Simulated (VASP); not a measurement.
# NaWO3 (Pm-3m) in VASP: a series of runs, part 2 of 3

VASP 6.6.1. The steps go on from the part before.

**3. Single point, PBEsol**

This run uses another cell than the first one, of 11.41 Å³/atom.

The input, INCAR:

```
SYSTEM = NaWO3
ALGO = Normal ; EDIFF = 1E-6
ENCUT = 970 ; GGA = PS
GGA_COMPAT = .False. ; ISIF = 2
ISMEAR = 0 ; LASPH = .True.
LCHARG = .True. ; LELF = .True.
LREAL = .False. ; LVHAR = .True.
LWAVE = .False. ; NBANDS = 28
NELM = 120 ; PREC = Accurate
SIGMA = 0.1
```

The input, KPOINTS:

```
k-points
0
Gamma
  6 6 6
  0 0 0
```

The input, POSCAR:

```
NaWO3
1.0
    3.8500000000      0.0000000000      0.0000000000
    0.0000000000      3.8500000000      0.0000000000
    0.0000000000      0.0000000000      3.8500000000
Na W O
1 1 3
Direct
    0.0000000000      0.0000000000      0.0000000000
    0.5000000000      0.5000000000      0.5000000000
    0.5000000000      0.5000000000      0.0000000000
    0.0000000000      0.5000000000      0.5000000000
    0.5000000000      0.0000000000      0.5000000000
```

Potentials or basis: VASP PAW PBE potentials, release 64 (Na_sv, W_sv, O).

Command:

```bash
$ cat potpaw_PBE.64/Na_sv/POTCAR potpaw_PBE.64/W_sv/POTCAR potpaw_PBE.64/O/POTCAR > POTCAR
$ mpirun -np 1 vasp_std > vasp.out
```

OUTCAR:

```text
SYSTEM = NaWO3
   EDIFF = 1E-6
   ENCUT = 970
   GGA = PS
   ISIF = 2
   ISMEAR = 0
   LASPH = .True.
   LREAL = .False.
   NELM = 120
   PREC = Accurate

 ion  position               nearest neighbor table
   1  0.000  0.000  0.000-
   2  0.500  0.500  0.500-   3 1.93   4 1.93   5 1.93   3 1.93   5 1.93   4 1.93
   3  0.500  0.500  0.000-   2 1.93   2 1.93
   4  0.000  0.500  0.500-   2 1.93   2 1.93
   5  0.500  0.000  0.500-   2 1.93   2 1.93

  LATTYP: Found a simple cubic cell.
 ALAT       =     3.8500000000

  Lattice vectors:

 A1 = (   3.8500000000,   0.0000000000,   0.0000000000)
 A2 = (   0.0000000000,   3.8500000000,   0.0000000000)
 A3 = (   0.0000000000,   0.0000000000,   3.8500000000)

Analysis of symmetry for initial positions (statically):
=====================================================================
 Subroutine PRICEL returns:
 Original cell was already a primitive cell.

 Routine SETGRP: Setting up the symmetry group for a
 simple cubic supercell.

 Subroutine GETGRP returns: Found 48 space group operations
 (whereof 48 operations were pure point group operations)
 out of a pool of 48 trial point group operations.

The static configuration has the point symmetry O_h .

Analysis of symmetry for dynamics (positions and initial velocities):
=====================================================================
 Subroutine PRICEL returns:
 Original cell was already a primitive cell.

 Routine SETGRP: Setting up the symmetry group for a
 simple cubic supercell.

 Subroutine GETGRP returns: Found 48 space group operations
 (whereof 48 operations were pure point group operations)
 out of a pool of 48 trial point group operations.

[... 115 lines left out ...]
   EFERMI =   0.00;   METHOD = LEGACY
   ISMEAR =     0;   SIGMA  =   0.10  broadening in eV -4-tet -1-fermi 0-gaus
   EFERMI_NEDOS =   21; number of points for ismear=-14 and -15
   IALGO  =     38    algorithm
   IMIX   =      4    mixing-type and parameters
     AMIX     =   0.40;   BMIX     =  1.00
     AMIX_MAG =   1.60;   BMIX_MAG =  1.00
  volume/ion in A,a.u.               =      11.41        77.02
  Fermi-wavevector in a.u.,A,eV,Ry     =   1.466252  2.770815 29.251110  2.149896
  Thomas-Fermi vector in A             =   2.582012
   LORBIT       =      0    0 simple, 1 ext, 2 COOP (PROOUT), +10 PAW based schemes
   GGA     = PS    functional components
   LHFCALC =     F    Hartree Fock is set to
   AEXX    =    0.0000 exact exchange contribution
   IVDW    =     0    specifies the selected vdW correction
   LEPSILON=     F    determine dielectric tensor
   LRPA    =     F    only Hartree local field effects (RPA)
 non-spin polarized calculation
 Gauss-broadening in eV      SIGMA  =   0.10
  energy-cutoff  :      970.00
  volume of cell :       57.07
 maximum number of plane-waves:      3948
 NGX is ok and might be reduce to    40
   NGX = 19   NGY = 19   NGZ = 19

 number of electron      40.9999997 magnetization

 Free energy of the ion-electron system (eV)
  ---------------------------------------------------
  ext. energy  EPLUGINS =         0.00000000
  ---------------------------------------------------
  free energy    TOTEN  =       -41.61724829 eV

  energy without entropy =      -41.60779928  energy(sigma->0) =      -41.61252379

 E-fermi :   6.3362     XC(G=0): -11.0985

 val. band max:        6.1988504540   @ k =   0.1667   0.1667   0.1667
 cond. band min:       6.3643641217   @ k =   0.1667   0.1667   0.0000
 fundamental gap:      0.1655136677
 Fermi energy:         6.3361845690

 k-point     1 :       0.0000    0.0000    0.0000
  band No.  band energies     occupation
      1     -69.7320      2.00000
      2     -46.0224      2.00000
      3     -34.0389      2.00000
      4     -34.0389      2.00000
      5     -34.0389      2.00000
      6     -18.1076      2.00000
[... 609 lines left out ...]
     27      15.5385      0.00000
     28      16.3100      0.00000

------------------------ aborting loop because EDIFF is reached ----------------------------------------

  FORCE on cell =-STRESS in cart. coord.  units (eV):
  Direction    XX          YY          ZZ          XY          YZ          ZX
  --------------------------------------------------------------------------------------
  -------------------------------------------------------------------------------------
  Total        2.1357553      2.1357553      2.1357553      0.0000000      0.0000000      0.0000000
  in kB       59.9625224     59.9625224     59.9625224      0.0000000      0.0000000      0.0000000
  external PRESSURE =      59.9625224 kB  Pullay stress =       0.0000000 kB

 VOLUME and BASIS-vectors are now :
 -----------------------------------------------------------------------------
  energy-cutoff  :      970.00
  volume of cell :       57.07
      direct lattice vectors                 reciprocal lattice vectors
     3.850000000  0.000000000  0.000000000     0.259740260  0.000000000  0.000000000
     0.000000000  3.850000000  0.000000000     0.000000000  0.259740260  0.000000000
     0.000000000  0.000000000  3.850000000     0.000000000  0.000000000  0.259740260

 POSITION                                       TOTAL-FORCE (eV/Angst)
 -----------------------------------------------------------------------------------
      0.00000      0.00000      0.00000         0.000000      0.000000      0.000000
      1.92500      1.92500      1.92500         0.000000      0.000000      0.000000
      1.92500      1.92500      0.00000         0.000000      0.000000      0.000000
      0.00000      1.92500      1.92500         0.000000      0.000000      0.000000
      1.92500      0.00000      1.92500         0.000000      0.000000      0.000000
 -----------------------------------------------------------------------------------
    total drift:                                0.000000     -0.000000     -0.000000

  FREE ENERGIE OF THE ION-ELECTRON SYSTEM (eV)
  ---------------------------------------------------
  free  energy   TOTEN  =       -41.6172482906 eV

  energy  without entropy=      -41.6077992829  energy(sigma->0) =      -41.61252379
```

OSZICAR:

```text
N       E                     dE             d eps       ncg     rms          rms(c)
DAV:   1     0.608867684994E+03    0.60887E+03   -0.32822E+04  1120   0.245E+03
DAV:   2    -0.196088260794E+01   -0.61083E+03   -0.59005E+03  1228   0.621E+02
DAV:   3    -0.470234412845E+02   -0.45063E+02   -0.44565E+02  1332   0.162E+02
DAV:   4    -0.482762619637E+02   -0.12528E+01   -0.12469E+01  1636   0.267E+01
DAV:   5    -0.482963136604E+02   -0.20052E-01   -0.20044E-01  1400   0.303E+00    0.453E+01
DAV:   6    -0.418748461890E+02    0.64215E+01   -0.27396E+01  1204   0.391E+01    0.138E+01
DAV:   7    -0.416921916176E+02    0.18265E+00   -0.15595E+00  1312   0.906E+00    0.113E+01
DAV:   8    -0.416319943265E+02    0.60197E-01   -0.26165E-01  1248   0.459E+00    0.388E+00
DAV:   9    -0.416194115391E+02    0.12583E-01   -0.20877E-02  1260   0.126E+00    0.107E+00
DAV:  10    -0.416173294989E+02    0.20820E-02   -0.14279E-02  1304   0.916E-01    0.225E-01
DAV:  11    -0.416172318490E+02    0.97650E-04   -0.12512E-03  1448   0.245E-01    0.341E-02
DAV:  12    -0.416172524487E+02   -0.20600E-04   -0.46020E-05  1268   0.540E-02    0.700E-02
DAV:  13    -0.416172482804E+02    0.41684E-05   -0.72018E-06  1400   0.257E-02    0.117E-02
DAV:  14    -0.416172482906E+02   -0.10219E-07   -0.86858E-07   756   0.856E-03
   1 F= -.41617248E+02 E0= -.41612524E+02  d E =-.944901E-02
```

Wall time 42 s (1 thread of AMD EPYC 9R45 (Zen 5), shared host); peak memory 0.25 GiB.

What came out:

```
Free energy            : -41.6172 eV
Pressure               : 6.0 GPa
Band gap on the k mesh : zero (an odd number of electrons rules out a gap without spin polarisation)
```

Levels at points of the mesh, in eV from the Fermi level:
| k point | band 17 | band 18 | band 19 | band 20 | band 21 | band 22 | band 23 | band 24 |
| --- | --- | --- | --- | --- | --- | --- | --- | --- |
| (0.00, 0.00, 0.00) | -4.12 | -3.78 | -3.78 | -3.78 | -1.51 | -1.51 | -1.51 | 2.28 |
| (0.50, 0.00, 0.00) | -5.48 | -4.53 | -3.87 | -3.87 | -1.42 | 1.76 | 1.76 | 3.52 |
| (0.50, 0.50, 0.00) | -4.99 | -4.99 | -4.81 | -2.92 | 1.80 | 1.80 | 3.15 | 4.76 |
| (0.50, 0.50, 0.50) | -8.18 | -2.90 | -2.90 | -2.90 | 3.19 | 3.19 | 3.19 | 4.86 |

Caveat: the cell stands under pressure; the PAW data sets were made with another functional, which shifts forces and pressure a little; spin-orbit coupling is left out, which moves the levels of the heavy elements; an odd number of electrons without spin polarisation forces a metal; a magnetic or distorted state may lie lower.

**4. Single point, PBEsol (11.29 Å³/atom)**

This run uses another cell than the first one, of 11.29 Å³/atom.

The input, INCAR:

```
SYSTEM = NaWO3
ALGO = Normal
EDIFF = 1E-6
ENCUT = 970
GGA = PS
GGA_COMPAT = .FALSE.
ISIF = 2
ISMEAR = 0
LASPH = .TRUE.
LCHARG = .FALSE.
LREAL = .FALSE.
LWAVE = .FALSE.
NBANDS = 28
NELM = 120
PREC = Accurate
SIGMA = 0.1
```

The input, KPOINTS:

```
k-points
0
G
  10 10 10
  0 0 0
```

POSCAR: that of step 3 with these lines changed.

```diff
@@ -2,5 +2,5 @@
 1.0
-    3.8500000000      0.0000000000      0.0000000000
-    0.0000000000      3.8500000000      0.0000000000
-    0.0000000000      0.0000000000      3.8500000000
+    3.8362188589      0.0000000000      0.0000000000
+    0.0000000000      3.8362188589      0.0000000000
+    0.0000000000      0.0000000000      3.8362188589
 Na W O
```

Command:

```bash
$ cat potpaw_PBE.64/Na_sv/POTCAR potpaw_PBE.64/W_sv/POTCAR potpaw_PBE.64/O/POTCAR > POTCAR
$ mpirun -np 1 vasp_std > vasp.out
```

Run time: 4.5 min. Hardware: 1 thread of Intel Xeon Platinum 8259CL at 2.50GHz (Skylake/Cascade Lake), shared host; peak memory 0.37 GiB.

Results (log left out):

* Free energy: -41.5900 eV
* Pressure: 8.8 GPa
* Band gap on the k mesh: zero (an odd number of electrons rules out a gap without spin polarisation)

Levels at points of the mesh, in eV from the Fermi level:
| k point | band 18 | band 19 | band 20 | band 21 | band 22 | band 23 |
| --- | --- | --- | --- | --- | --- | --- |
| (0.00, 0.00, 0.00) | -3.80 | -3.80 | -3.80 | -1.51 | -1.51 | -1.51 |
| (0.50, 0.00, 0.00) | -4.58 | -3.90 | -3.90 | -1.42 | 1.81 | 1.81 |
| (0.50, 0.50, 0.00) | -5.04 | -4.82 | -2.95 | 1.85 | 1.85 | 3.22 |
| (0.50, 0.50, 0.50) | -2.92 | -2.92 | -2.92 | 3.27 | 3.27 | 3.27 |

Caveat: the cell stands under pressure; the PAW data sets were made with another functional, which shifts forces and pressure a little; spin-orbit coupling is left out, which moves the levels of the heavy elements; an odd number of electrons without spin polarisation forces a metal; a magnetic or distorted state may lie lower.

**5. Single point, PBEsol**

This run uses another cell than the first one, of 11.64 Å³/atom.

The input, INCAR:

```
PREC = Accurate
ENCUT = 970
EDIFF = 1E-6
ISMEAR = 0
SIGMA = 0.1
LREAL = F
LASPH = T
NELM = 120
ALGO = Normal
ISIF = 2
LWAVE = F
LCHARG = T
GGA = PS
LELF = T
LVHAR = T
NBANDS = 28
GGA_COMPAT = F
```

The input, KPOINTS:

```
regular mesh
0
Gamma
  10 10 10
```

POSCAR: that of step 4 with these lines changed.

```diff
@@ -2,5 +2,5 @@
 1.0
-    3.8362188589      0.0000000000      0.0000000000
-    0.0000000000      3.8362188589      0.0000000000
-    0.0000000000      0.0000000000      3.8362188589
+    3.8753666531      0.0000000000      0.0000000000
+    0.0000000000      3.8753666531      0.0000000000
+    0.0000000000      0.0000000000      3.8753666531
 Na W O
```

Potentials or basis: VASP PAW PBE potentials, release 64 (Na_sv, W_sv, O).

Command:

```bash
$ cat potpaw_PBE.64/Na_sv/POTCAR potpaw_PBE.64/W_sv/POTCAR potpaw_PBE.64/O/POTCAR > POTCAR
$ mpirun -np 1 vasp_std > vasp.out
```

OUTCAR:

```text
PREC = Accurate
   ENCUT = 970
   EDIFF = 1E-6
   ISMEAR = 0
   LREAL = F
   LASPH = T
   NELM = 120
   ISIF = 2
   GGA = PS

 ion  position               nearest neighbor table
   1  0.000  0.000  0.000-
   2  0.500  0.500  0.500-   3 1.94   4 1.94   5 1.94   3 1.94   5 1.94   4 1.94
   3  0.500  0.500  0.000-   2 1.94   2 1.94
   4  0.000  0.500  0.500-   2 1.94   2 1.94
   5  0.500  0.000  0.500-   2 1.94   2 1.94

  LATTYP: Found a simple cubic cell.
 ALAT       =     3.8753666531

  Lattice vectors:

 A1 = (   3.8753666531,   0.0000000000,   0.0000000000)
 A2 = (   0.0000000000,   3.8753666531,   0.0000000000)
 A3 = (   0.0000000000,   0.0000000000,   3.8753666531)

Analysis of symmetry for initial positions (statically):
=====================================================================
 Subroutine PRICEL returns:
 Original cell was already a primitive cell.

 Routine SETGRP: Setting up the symmetry group for a
 simple cubic supercell.

 Subroutine GETGRP returns: Found 48 space group operations
 (whereof 48 operations were pure point group operations)
 out of a pool of 48 trial point group operations.

The static configuration has the point symmetry O_h .

Analysis of symmetry for dynamics (positions and initial velocities):
=====================================================================
 Subroutine PRICEL returns:
 Original cell was already a primitive cell.

 Routine SETGRP: Setting up the symmetry group for a
 simple cubic supercell.

 Subroutine GETGRP returns: Found 48 space group operations
 (whereof 48 operations were pure point group operations)
 out of a pool of 48 trial point group operations.

The dynamic configuration has the point symmetry O_h .
[... 121 lines left out ...]
   EFERMI_NEDOS =   21; number of points for ismear=-14 and -15
   IALGO  =     38    algorithm
   IMIX   =      4    mixing-type and parameters
     AMIX     =   0.40;   BMIX     =  1.00
     AMIX_MAG =   1.60;   BMIX_MAG =  1.00
  volume/ion in A,a.u.               =      11.64        78.55
  Fermi-wavevector in a.u.,A,eV,Ry     =   1.456655  2.752678 28.869430  2.121843
  Thomas-Fermi vector in A             =   2.573548
   LORBIT       =      0    0 simple, 1 ext, 2 COOP (PROOUT), +10 PAW based schemes
   GGA     = PS    functional components
   LHFCALC =     F    Hartree Fock is set to
   AEXX    =    0.0000 exact exchange contribution
   IVDW    =     0    specifies the selected vdW correction
   LEPSILON=     F    determine dielectric tensor
   LRPA    =     F    only Hartree local field effects (RPA)
 non-spin polarized calculation
 Gauss-broadening in eV      SIGMA  =   0.10
  energy-cutoff  :      970.00
  volume of cell :       58.20
 maximum number of plane-waves:      4032
 NGX is ok and might be reduce to    40
   NGX = 19   NGY = 19   NGZ = 19

 number of electron      40.9999988 magnetization

 Free energy of the ion-electron system (eV)
  ---------------------------------------------------
  ext. energy  EPLUGINS =         0.00000000
  ---------------------------------------------------
  free energy    TOTEN  =       -41.64720503 eV

  energy without entropy =      -41.63520136  energy(sigma->0) =      -41.64120319

 E-fermi :   6.0714     XC(G=0): -10.9947

 val. band max:        6.0510758241   @ k =   0.2000   0.1000   0.0000
 cond. band min:       6.0738137096   @ k =   0.3000   0.2000   0.1000
 fundamental gap:      0.0227378855
 Fermi energy:         6.0714012097

 k-point     1 :       0.0000    0.0000    0.0000
  band No.  band energies     occupation
      1     -70.0015      2.00000
      2     -46.2095      2.00000
      3     -34.2781      2.00000
      4     -34.2781      2.00000
      5     -34.2781      2.00000
      6     -18.2934      2.00000
[... 733 lines left out ...]
     27      13.7925      0.00000
     28      15.6224      0.00000

 [... further k-points ...]

------------------------ aborting loop because EDIFF is reached ----------------------------------------

  FORCE on cell =-STRESS in cart. coord.  units (eV):
  Direction    XX          YY          ZZ          XY          YZ          ZX
  --------------------------------------------------------------------------------------
  -------------------------------------------------------------------------------------
  Total        0.4620112      0.4620112      0.4620112      0.0000000      0.0000000     -0.0000000
  in kB       12.7181716     12.7181716     12.7181716      0.0000000      0.0000000     -0.0000000
  external PRESSURE =      12.7181716 kB  Pullay stress =       0.0000000 kB

 VOLUME and BASIS-vectors are now :
 -----------------------------------------------------------------------------
  energy-cutoff  :      970.00
  volume of cell :       58.20
      direct lattice vectors                 reciprocal lattice vectors
     3.875366653  0.000000000  0.000000000     0.258040100  0.000000000  0.000000000
     0.000000000  3.875366653  0.000000000     0.000000000  0.258040100  0.000000000
     0.000000000  0.000000000  3.875366653     0.000000000  0.000000000  0.258040100

 POSITION                                       TOTAL-FORCE (eV/Angst)
 -----------------------------------------------------------------------------------
      0.00000      0.00000      0.00000         0.000000      0.000000      0.000000
      1.93768      1.93768      1.93768         0.000000      0.000000      0.000000
      1.93768      1.93768      0.00000         0.000000      0.000000      0.000000
      0.00000      1.93768      1.93768         0.000000      0.000000      0.000000
      1.93768      0.00000      1.93768         0.000000      0.000000      0.000000
 -----------------------------------------------------------------------------------
    total drift:                                0.000000     -0.000000     -0.000000

  FREE ENERGIE OF THE ION-ELECTRON SYSTEM (eV)
  ---------------------------------------------------
  free  energy   TOTEN  =       -41.6472050281 eV

  energy  without entropy=      -41.6352013598  energy(sigma->0) =      -41.64120319
```

stdout:

```text
POSCAR found type information on POSCAR NaW O
 POSCAR found :  3 types and       5 ions
 scaLAPACK will be used
 -----------------------------------------------------------------------------
|                                                                             |
|                                                                             |
|     You enforced a specific xc type in the INCAR file but a different       |
|     I HOPE YOU KNOW WHAT YOU ARE DOING!                                     |
|                                                                             |
 -----------------------------------------------------------------------------

 LDA part: xc-table for (Slater+PW92), standard interpolation
 POSCAR, INCAR and KPOINTS ok, starting setup
 FFT: planning ... GRIDC
 FFT: planning ... GRID_SOFT
 FFT: planning ... GRID
 WAVECAR not read
 entering main loop
```

Run time: 4.1 min. Hardware: 1 thread of AMD EPYC 7R43 (Zen 3), shared host; peak memory 0.35 GiB.

What came out:

| Property | Result |
| --- | --- |
| Free energy | -41.6472 eV |
| Pressure | 1.3 GPa |
| Band gap on the k mesh | zero (an odd number of electrons rules out a gap without spin polarisation) |

Levels at points of the mesh, in eV from the Fermi level:
```
           k point  band 16  band 17  band 18  band 19  band 20  band 21  band 22  band 23  band 24  band 25
(0.00, 0.00, 0.00)    -4.00    -4.00    -3.69    -3.69    -3.69    -1.45    -1.45    -1.45     2.28     3.36
(0.50, 0.00, 0.00)    -5.39    -5.39    -4.40    -3.78    -3.78    -1.37     1.72     1.72     3.38     5.04
(0.50, 0.50, 0.00)    -6.04    -4.85    -4.85    -4.76    -2.84     1.76     1.76     3.07     4.58     6.80
(0.50, 0.50, 0.50)    -7.97    -7.97    -2.82    -2.82    -2.82     3.11     3.11     3.11     4.90     9.15
```

Caveat: the PAW data sets were made with another functional, which shifts forces and pressure a little; spin-orbit coupling is left out, which moves the levels of the heavy elements; an odd number of electrons without spin polarisation forces a metal; a magnetic or distorted state may lie lower.

(Part 2 of 3 ends here.)

The gap in the log of VASP goes by the Fermi energy; the results here count the filled bands.